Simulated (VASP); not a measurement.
# SrSi2Pd2 (I4/mmm) in VASP: further runs

The runs below take SrSi2Pd2 through single point, with r2SCAN.

All numbers are computed with VASP 6.6.1; they aren't measurements. Logs are shortened: lines on timing, memory, paths and dates and some standing lists are left out, and cuts for length are marked.

**1. The cell of the first run**

The structure is tetragonal, space group I4/mmm (No. 139). Conventional cell: a = 4.360 Å, b = 4.360 Å, c = 9.990 Å, α = 90.00°, β = 90.00°, γ = 90.00°. Within 3.4 Å of Si (site symmetry 4mm) lie 1 Si at 2.50 Å and 4 Pd at 2.51 Å and 4 Sr at 3.33 Å. Within 4.4 Å of Sr (site symmetry 4/mmm) lie 8 Pd at 3.32 Å and 10 Si at 3.33 to 3.75 Å and 4 Sr at 4.36 Å. Within 3.4 Å of Pd (site symmetry -4m2) lie 4 Si at 2.51 Å and 4 Pd at 3.08 Å and 4 Sr at 3.32 Å.

**2. Single point, r2SCAN**

POSCAR

```
SrSi2Pd2
1.0
    0.0000000000      4.3598150000      0.0000000000
    4.3598150000      0.0000000000      0.0000000000
    2.1799070000      2.1799070000     -4.9950730000
Si Sr Pd
2 1 2
Direct
    0.3750000000      0.3750000000      0.2500000000
    0.6250000000      0.6250000000      0.7500000000
    0.0000000000      0.0000000000      0.0000000000
    0.7500000000      0.2500000000      0.5000000000
    0.2500000000      0.7500000000      0.5000000000
```

INCAR.step1

```
SYSTEM = SrSi2Pd2
PREC = Accurate ; ENCUT = 520
ISMEAR = -1 ; SIGMA = 0.1483
LREAL = .False. ; LASPH = .True.
NELM = 60 ; NBANDS = 27
GGA = PE ; ALGO = Normal
EDIFF = 1E-4 ; LWAVE = .True.
LCHARG = .False.
```

INCAR.step2

```
SYSTEM = SrSi2Pd2
PREC = Accurate ; ENCUT = 520
EDIFF = 1E-6 ; ISMEAR = -1
SIGMA = 0.1483 ; LREAL = .False.
LASPH = .True. ; NELM = 60
ALGO = Normal ; ISIF = 2
LWAVE = .False. ; LCHARG = .False.
METAGGA = R2SCAN ; LMIXTAU = .True.
NBANDS = 27 ; ISTART = 1
```

KPOINTS

```
regular mesh
0
Gamma
  5 5 5
  0 0 0
```

Potentials or basis: VASP PAW PBE potentials, release 64 (Si, Sr_sv, Pd).

Launch:

```bash
cat potpaw_PBE.64/Si/POTCAR potpaw_PBE.64/Sr_sv/POTCAR potpaw_PBE.64/Pd/POTCAR > POTCAR
cp INCAR.step1 INCAR
mpirun -np 1 vasp_std > vasp.out
cp INCAR.step2 INCAR
mpirun -np 1 vasp_std > vasp.out
```

OUTCAR:

```text
SYSTEM = SrSi2Pd2
   PREC = Accurate
   ENCUT = 520
   EDIFF = 1E-6
   ISMEAR = -1
   LREAL = .False.
   LASPH = .True.
   NELM = 60
   ISIF = 2
   METAGGA = R2SCAN
   ISTART = 1

 ion  position               nearest neighbor table
   1  0.375  0.375  0.250-   2 2.50   5 2.51   4 2.51   5 2.51   4 2.51   3 3.33   3 3.33   3 3.33
                             3 3.33   3 3.75
   2  0.625  0.625  0.750-   1 2.50   4 2.51   5 2.51   4 2.51   5 2.51   3 3.33   3 3.33   3 3.33
                             3 3.33   3 3.75
   3  0.000  0.000  0.000-   4 3.32   5 3.32   4 3.32   5 3.32   4 3.32   5 3.32   4 3.32   5 3.32
                             1 3.33   2 3.33   1 3.33   2 3.33   1 3.33   2 3.33   2 3.33   1 3.33
   4  0.750  0.250  0.500-   1 2.51   2 2.51   1 2.51   2 2.51   5 3.08   5 3.08   5 3.08   5 3.08
                             3 3.32   3 3.32   3 3.32   3 3.32
   5  0.250  0.750  0.500-   1 2.51   2 2.51   1 2.51   2 2.51   4 3.08   4 3.08   4 3.08   4 3.08
                             3 3.32   3 3.32   3 3.32   3 3.32

  LATTYP: Found a body centered tetragonal cell.
 ALAT       =     4.3598150000
 C/A-ratio  =     2.2914151174

  Lattice vectors:

 A1 = (  -2.1799070000,   2.1799080000,   4.9950730000)
 A2 = (   2.1799080000,  -2.1799070000,   4.9950730000)
 A3 = (   2.1799070000,   2.1799070000,  -4.9950730000)

Analysis of symmetry for initial positions (statically):
=====================================================================
 Subroutine PRICEL returns:
 Original cell was already a primitive cell.

 Routine SETGRP: Setting up the symmetry group for a
 body centered tetragonal supercell.

 Subroutine GETGRP returns: Found 16 space group operations
 (whereof 16 operations were pure point group operations)
 out of a pool of 16 trial point group operations.

The static configuration has the point symmetry D_4h.

Analysis of symmetry for dynamics (positions and initial velocities):
=====================================================================
 Subroutine PRICEL returns:
 Original cell was already a primitive cell.

 Routine SETGRP: Setting up the symmetry group for a
 body centered tetragonal supercell.

 Subroutine GETGRP returns: Found 16 space group operations
 (whereof 16 operations were pure point group operations)
 out of a pool of 16 trial point group operations.

The dynamic configuration has the point symmetry D_4h.

 Subroutine INISYM returns: Found 16 space group operations
 (whereof 16 operations are pure point group operations),
 and found     1 'primitive' translations

----------------------------------------------------------------------------------------

                                     Primitive cell

  volume of cell :      94.9463

  direct lattice vectors                    reciprocal lattice vectors
     0.000000000  4.359815000  0.000000000     0.000000000  0.229367531  0.100098614
     4.359815000  0.000000000  0.000000000     0.229367531  0.000000000  0.100098614
     2.179907000  2.179907000 -4.995073000     0.000000000  0.000000000 -0.200197274

  length of vectors
     4.359815000  4.359815000  5.869816295     0.250258260  0.250258260  0.200197274

  position of ions in fractional coordinates (direct lattice)
     0.375000000  0.375000000  0.250000000
     0.625000000  0.625000000  0.750000000
     0.000000000  0.000000000  0.000000000
     0.750000000  0.250000000  0.500000000
     0.250000000  0.750000000  0.500000000

  ion indices of the primitive-cell ions
   primitive index   ion index
                 1           1
                 2           2
                 3           3
                 4           4
                 5           5

----------------------------------------------------------------------------------------

 KPOINTS: regular mesh

Automatic generation of k-mesh.
 Grid dimensions read from file:
 generate k-points for:    5    5    5

 Generating k-lattice:

  Cartesian coordinates                     Fractional coordinates (reciprocal lattice)
     0.000000000  0.045873506  0.020019723     0.200000000  0.000000000 -0.000000000
     0.045873506  0.000000000  0.020019723     0.000000000  0.200000000 -0.000000000
     0.000000000  0.000000000 -0.040039455     0.000000000  0.000000000  0.200000000

  Length of vectors
     0.050051652  0.050051652  0.040039455

  Shift w.r.t. Gamma in fractional coordinates (k-lattice)
     0.000000000  0.000000000  0.000000000

 Subroutine IBZKPT returns following result:
 ===========================================

 Found     18 irreducible k-points:

 Following reciprocal coordinates:
            Coordinates               Weight
  0.000000  0.000000  0.000000      1.000000
  0.200000  0.000000  0.000000      8.000000
  0.400000  0.000000  0.000000      8.000000
  0.200000  0.200000  0.000000      8.000000
  0.400000  0.200000 -0.000000     16.000000
 -0.400000  0.200000 -0.000000     16.000000
[... 10 lines left out ...]
  0.000000  0.000000  0.400000      2.000000
 -0.200000  0.000000  0.400000      4.000000
   k-points           NKPTS =     18   k-points in BZ     NKDIM =     18   number of bands    NBANDS=     27
   number of dos      NEDOS =    301   number of ions     NIONS =      5
   total plane-waves  NPLWV =  49152
   dimension x,y,z NGX =    32 NGY =   32 NGZ =   48
   dimension x,y,z NGXF=    64 NGYF=   64 NGZF=   96
   ions per type =               2   1   2
   NGX,Y,Z   is equivalent  to a cutoff of  12.20, 12.20, 13.59 a.u.
   NGXF,Y,Z  is equivalent  to a cutoff of  24.40, 24.40, 27.19 a.u.
 SYSTEM =  SrSi2Pd2
   PREC   = accura    normal or accurate (medium, high low for compatibility)
   ISTART =      1    job   : 0-new  1-cont  2-samecut
   ICHARG =      0    charge: 1-file 2-atom 10-const
   ISPIN  =      1    spin polarized calculation?
   LNONCOLLINEAR =      F non collinear calculations
   LSORBIT =      F    spin-orbit coupling
   LASPH  =      T    aspherical Exc in radial PAW
   ENCUT  =  520.0 eV  38.22 Ry    6.18 a.u.   8.11  8.11 10.91*2*pi/ulx,y,z
   NELM   =     60;   NELMIN=  2; NELMDL=  0     # of ELM steps
   EDIFF  = 0.1E-05   stopping-criterion for ELM
   LREAL  =      F    real-space projection
   EDIFFG = 0.1E-04   stopping-criterion for IOM
   NSW    =      0    number of steps for IOM
   IBRION =     -1    ionic relax: 0-MD 1-quasi-New 2-CG
   NFREE  =      0    steps in history (QN), initial steepest desc. (CG)
   ISIF   =      2    stress and relaxation
   ISYM   =      2    0-nonsym 1-usesym 2-fastsym
   POTIM  = 0.5000    time-step for ionic-motion
   TEBEG  =    0.0;   TEEND  =   0.0 temperature during run
   PSTRESS=    0.0 pullay stress
   NELECT =      38.0000    total number of electrons
   NUPDOWN=      -1.0000    fix difference up-down
   EMIN   =  10.00;   EMAX   =-10.00  energy-range for DOS
   EFERMI =   0.00;   METHOD = LEGACY
   ISMEAR =    -1;   SIGMA  =   0.15  broadening in eV -4-tet -1-fermi 0-gaus
   EFERMI_NEDOS =   21; number of points for ismear=-14 and -15
   IALGO  =     38    algorithm
   IMIX   =      4    mixing-type and parameters
     AMIX     =   0.40;   BMIX     =  1.00
     AMIX_MAG =   1.60;   BMIX_MAG =  1.00
  volume/ion in A,a.u.               =      18.99       128.15
  Fermi-wavevector in a.u.,A,eV,Ry     =   1.206452  2.279864 19.803639  1.455526
  Thomas-Fermi vector in A             =   2.342119
   LORBIT       =      0    0 simple, 1 ext, 2 COOP (PROOUT), +10 PAW based schemes
   METAGGA = R2SCAN    functional components
   LHFCALC =     F    Hartree Fock is set to
   AEXX    =    0.0000 exact exchange contribution
   IVDW    =     0    specifies the selected vdW correction
   LEPSILON=     F    determine dielectric tensor
   LRPA    =     F    only Hartree local field effects (RPA)
 non-spin polarized calculation
  energy-cutoff  :      520.00
  volume of cell :       94.95
 maximum number of plane-waves:      2575
   NGX = 17   NGY = 17   NGZ = 21

 number of electron      37.9999997 magnetization

 Free energy of the ion-electron system (eV)
  ---------------------------------------------------
  ext. energy  EPLUGINS =         0.00000000
  ---------------------------------------------------
  free energy    TOTEN  =       -82.45432656 eV

  energy without entropy =      -82.26281153  energy(sigma->0) =      -82.35856905

 E-fermi :   6.9125     XC(G=0): -11.5557

 val. band max:        6.8712256456   @ k =   0.4000   0.4000   0.0000
 cond. band min:       6.9145658600   @ k =   0.2000   0.0000   0.0000
 fundamental gap:      0.0433402144
 Fermi energy:         6.9125087415

 k-point     1 :       0.0000    0.0000    0.0000
  band No.  band energies     occupation
      1     -29.2100      2.00000
      2     -10.7001      2.00000
      3     -10.6609      2.00000
      4     -10.6609      2.00000
      5      -3.5904      2.00000
      6      -0.7263      2.00000
[... 19 lines left out ...]
     26      12.2502      0.00000
     27      12.7985      0.00000

 k-point     2 :       0.2000    0.0000    0.0000
  band No.  band energies     occupation
      1     -29.2083      2.00000
      2     -10.7134      2.00000
      3     -10.6986      2.00000
      4     -10.6547      2.00000
      5      -3.2501      2.00000
      6      -0.7756      2.00000
[... 19 lines left out ...]
     26      12.8212      0.00000
     27      12.9282      0.00000

 k-point     3 :       0.4000    0.0000    0.0000
  band No.  band energies     occupation
      1     -29.2056      2.00000
      2     -10.7927      2.00000
      3     -10.6974      2.00000
      4     -10.6446      2.00000
      5      -2.5516      2.00000
      6      -0.9685      2.00000
[... 414 lines left out ...]
      1     -29.2094      2.00000
      2     -10.7363      2.00000
      3     -10.6585      2.00000
      4     -10.6585      2.00000
      5      -2.7929      2.00000
      6      -1.8513      2.00000
[... 19 lines left out ...]
     26      12.1691      0.00000
     27      12.7089      0.00000

 k-point    18 :      -0.2000    0.0000    0.4000
  band No.  band energies     occupation
      1     -29.2079      2.00000
      2     -10.7282      2.00000
      3     -10.7091      2.00000
      4     -10.6528      2.00000
      5      -2.4555      2.00000
      6      -1.8435      2.00000
[... 19 lines left out ...]
     26      11.6914      0.00000
     27      11.7380      0.00000

------------------------ aborting loop because EDIFF is reached ----------------------------------------

  FORCE on cell =-STRESS in cart. coord.  units (eV):
  Direction    XX          YY          ZZ          XY          YZ          ZX
  --------------------------------------------------------------------------------------
  -------------------------------------------------------------------------------------
  Total       -1.8687913     -1.8687913     -1.0706845     -0.0000000     -0.0000001     -0.0000001
  in kB      -31.5350433    -31.5350433    -18.0673369     -0.0000000     -0.0000018     -0.0000018
  external PRESSURE =     -27.0458078 kB  Pullay stress =       0.0000000 kB

 VOLUME and BASIS-vectors are now :
 -----------------------------------------------------------------------------
  energy-cutoff  :      520.00
  volume of cell :       94.95
      direct lattice vectors                 reciprocal lattice vectors
     0.000000000  4.359815000  0.000000000     0.000000000  0.229367531  0.100098614
     4.359815000  0.000000000  0.000000000     0.229367531  0.000000000  0.100098614
     2.179907000  2.179907000 -4.995073000     0.000000000  0.000000000 -0.200197274

 POSITION                                       TOTAL-FORCE (eV/Angst)
 -----------------------------------------------------------------------------------
      2.17991      2.17991     -1.24877        -0.000000     -0.000000     -0.220937
      4.35981      4.35981     -3.74630         0.000000      0.000000      0.220937
      0.00000      0.00000      0.00000        -0.000000     -0.000000      0.000000
      2.17991      4.35981     -2.49754         0.000000      0.000000      0.000000
      4.35981      2.17991     -2.49754        -0.000000      0.000000      0.000000
 -----------------------------------------------------------------------------------
    total drift:                                0.000000     -0.000000     -0.000000

  FREE ENERGIE OF THE ION-ELECTRON SYSTEM (eV)
  ---------------------------------------------------
  free  energy   TOTEN  =       -82.4543265574 eV

  energy  without entropy=      -82.2628115344  energy(sigma->0) =      -82.35856905
```

It took 4.9 min on 1 thread of Oxide Virtual Turin-like, shared host; peak memory 0.21 GiB.

Results:

- Free energy: -82.4543 eV
- Pressure: -2.7 GPa
- Largest force: 0.221 eV/Å
- Band gap on the k mesh: zero (bands 19 and 20 overlap by 1.70 eV)

Forces on the atoms (eV/Å):
```
Si   0.000  0.000 -0.221
Si   0.000  0.000  0.221
Sr   0.000  0.000  0.000
Pd   0.000  0.000  0.000
Pd   0.000  0.000  0.000
```

Stress tensor (GPa, compression positive):
```
-3.15  0.00  0.00
 0.00 -3.15  0.00
 0.00  0.00 -1.81
```

Caveat: the PAW data sets were made with another functional, which shifts forces and pressure a little.

**3. Single point, r2SCAN**

POSCAR is that of step 2.

INCAR.step1

```
SYSTEM = SrSi2Pd2
PREC = Accurate ; ENCUT = 520
ISMEAR = 1 ; SIGMA = 0.1
LREAL = .False. ; LASPH = .True.
NELM = 80 ; NBANDS = 27
GGA = PE ; ALGO = Normal
EDIFF = 1E-4 ; LWAVE = .True.
LCHARG = .False.
```

INCAR.step2

```
SYSTEM = SrSi2Pd2
PREC = Accurate ; ENCUT = 520
EDIFF = 1E-7 ; ISMEAR = 1
SIGMA = 0.1 ; LREAL = .False.
LASPH = .True. ; NELM = 80
ALGO = Normal ; ISIF = 2
LWAVE = .False. ; LCHARG = .False.
METAGGA = R2SCAN ; LMIXTAU = .True.
NBANDS = 27 ; ISTART = 1
```

KPOINTS is that of step 2.

Potentials or basis: VASP PAW PBE potentials, release 64 (Si, Sr_sv, Pd).

Launch:

```bash
cat potpaw_PBE.64/Si/POTCAR potpaw_PBE.64/Sr_sv/POTCAR potpaw_PBE.64/Pd/POTCAR > POTCAR
cp INCAR.step1 INCAR
mpirun -np 1 vasp_std > vasp.out
cp INCAR.step2 INCAR
mpirun -np 1 vasp_std > vasp.out
```

Run time: 5.6 min. Hardware: 1 thread of Oxide Virtual Turin-like, shared host; peak memory 0.21 GiB.

Results (log left out):

```yaml
Free_energy: -82.3592 eV
Pressure: -2.8 GPa
Largest_force: 0.272 eV/Å
Band_gap_on_the_k_mesh: zero (bands 19 and 20 overlap by 1.69 eV)
```

Forces on the atoms (eV/Å):
```
Si   0.000  0.000 -0.272
Si   0.000  0.000  0.272
Sr   0.000  0.000  0.000
Pd   0.000  0.000  0.000
Pd   0.000  0.000  0.000
```

Stress tensor (GPa, compression positive):
```
-3.69  0.00  0.00
 0.00 -3.69  0.00
 0.00  0.00 -1.10
```

Levels at points of the mesh, in eV from the Fermi level:
```csv
k point,band 17,band 18,band 19,band 20,band 21,band 22
"(0.00, 0.00, 0.00)",-1.62,-0.84,-0.84,1.11,1.69,1.69
```

Caveat: the PAW data sets were made with another functional, which shifts forces and pressure a little.

**4. Single point, r2SCAN**

POSCAR is that of step 3.

INCAR.step1

```
SYSTEM = SrSi2Pd2
  ALGO = Normal
  EDIFF = 1E-4
  ENCUT = 520
  GGA = PE
  ISMEAR = -1
  ISYM = 0
  LASPH = .True.
  LCHARG = .False.
  LREAL = .False.
  LWAVE = .True.
  NBANDS = 27
  NELM = 80
  PREC = Accurate
  SIGMA = 0.1483
```

INCAR.step2

```
SYSTEM = SrSi2Pd2
  ALGO = Normal
  EDIFF = 1E-7
  ENCUT = 520
  ISIF = 2
  ISMEAR = -1
  ISTART = 1
  ISYM = 0
  LASPH = .True.
  LCHARG = .False.
  LMIXTAU = .True.
  LREAL = .False.
  LWAVE = .False.
  METAGGA = R2SCAN
  NBANDS = 27
  NELM = 80
  PREC = Accurate
  SIGMA = 0.1483
```

KPOINTS

```
Automatic mesh
0
Gamma
  5 5 5
  0.5 0.5 0.5
```

Launch:

```bash
cat potpaw_PBE.64/Si/POTCAR potpaw_PBE.64/Sr_sv/POTCAR potpaw_PBE.64/Pd/POTCAR > POTCAR
cp INCAR.step1 INCAR
mpirun -np 1 vasp_std > vasp.out
cp INCAR.step2 INCAR
mpirun -np 1 vasp_std > vasp.out
```

It took 29 min on 1 thread of Oxide Virtual Turin-like, shared host; peak memory 0.43 GiB.

The run converged. Its results:

| Quantity | Value |
| --- | --- |
| Free energy | -82.4570 eV |
| Pressure | -2.8 GPa |
| Largest force | 0.208 eV/Å |
| Band gap on the k mesh | zero (bands 19 and 20 overlap by 2.03 eV) |

Forces on the atoms (eV/Å):
```
Si   0.000  0.000 -0.208
Si   0.000  0.000  0.208
Sr   0.000  0.000  0.000
Pd   0.000  0.000  0.000
Pd   0.000  0.000  0.000
```

Stress tensor (GPa, compression positive):
```
-3.03  0.00  0.00
 0.00 -3.03  0.00
 0.00  0.00 -2.20
```

Levels at points of the mesh, in eV from the Fermi level:
| k point | band 17 | band 18 | band 19 | band 20 | band 21 | band 22 |
| --- | --- | --- | --- | --- | --- | --- |
| (0.50, 0.50, 0.50) | -2.81 | -1.44 | -0.95 | -0.69 | -0.33 | 3.44 |
| (0.50, 0.50, 0.00) | -2.81 | -1.44 | -0.95 | -0.69 | -0.33 | 3.44 |

Caveat: the PAW data sets were made with another functional, which shifts forces and pressure a little.

**5. Single point, r2SCAN**

POSCAR is that of step 4.

INCAR.step1

```
ALGO = Normal ; EDIFF = 1E-4
ENCUT = 520 ; GGA = PE
ISMEAR = -1 ; ISYM = 0
LASPH = T ; LCHARG = F
LREAL = F ; LWAVE = T
NBANDS = 27 ; NELM = 80
PREC = Accurate ; SIGMA = 0.1483
```

INCAR.step2

```
ALGO = Normal ; EDIFF = 1E-7
ENCUT = 520 ; ISIF = 2
ISMEAR = -1 ; ISTART = 1
ISYM = 0 ; LASPH = T
LCHARG = T ; LELF = T
LMIXTAU = T ; LREAL = F
LVHAR = T ; LWAVE = F
METAGGA = R2SCAN ; NBANDS = 27
NELM = 80 ; PREC = Accurate
SIGMA = 0.1483
```

KPOINTS

```
k-points
0
Gamma
  5 5 5
```

Launch:

```bash
cat potpaw_PBE.64/Si/POTCAR potpaw_PBE.64/Sr_sv/POTCAR potpaw_PBE.64/Pd/POTCAR > POTCAR
cp INCAR.step1 INCAR
mpirun -np 1 vasp_std > vasp.out
cp INCAR.step2 INCAR
mpirun -np 1 vasp_std > vasp.out
```

It took 12 min on 1 thread of Oxide Virtual Turin-like, shared host; peak memory 0.3 GiB.

It converged, with:

```yaml
Free_energy: -82.4543 eV
Pressure: -2.7 GPa
Largest_force: 0.221 eV/Å
Band_gap_on_the_k_mesh: zero (bands 19 and 20 overlap by 1.70 eV)
```

Forces on the atoms (eV/Å):
```
Si   0.000  0.000 -0.221
Si   0.000  0.000  0.221
Sr   0.000  0.000  0.000
Pd   0.000  0.000  0.000
Pd   0.000  0.000  0.000
```

Stress tensor (GPa, compression positive):
```
-3.15  0.00  0.00
 0.00 -3.15  0.00
 0.00  0.00 -1.81
```

Levels at points of the mesh, in eV from the Fermi level:
```csv
k point,band 17,band 18,band 19,band 20,band 21,band 22
"(0.00, 0.00, 0.00)",-1.62,-0.84,-0.84,1.11,1.68,1.68
```

Caveat: the PAW data sets were made with another functional, which shifts forces and pressure a little.

**6. Overview**

| k mesh | smearing | gap on the mesh (eV) | pressure (GPa) | largest force (eV/Å) |
| --- | --- | --- | --- | --- |
| 5 × 5 × 5 | fermi-dirac 0.1483 eV | none | -2.7 | 0.22 |
| 5 × 5 × 5 | methfessel-paxton 0.1 eV | none | -2.8 | 0.27 |
| 5 × 5 × 5, shifted | fermi-dirac 0.1483 eV | none | -2.8 | 0.21 |

Alike in all rows: task single point; level r2SCAN; potentials or basis VASP PAW PBE potentials, release 64 (Si, Sr_sv, Pd); no spin polarisation; cell as given; cutoff (eV) 520.

Caveats: the PAW data sets were made with another functional, which shifts forces and pressure a little.

Total energies depend on the potentials used, so only differences within one code and one set of settings carry meaning.

The gap in the log of VASP goes by the Fermi energy; the results here count the filled bands.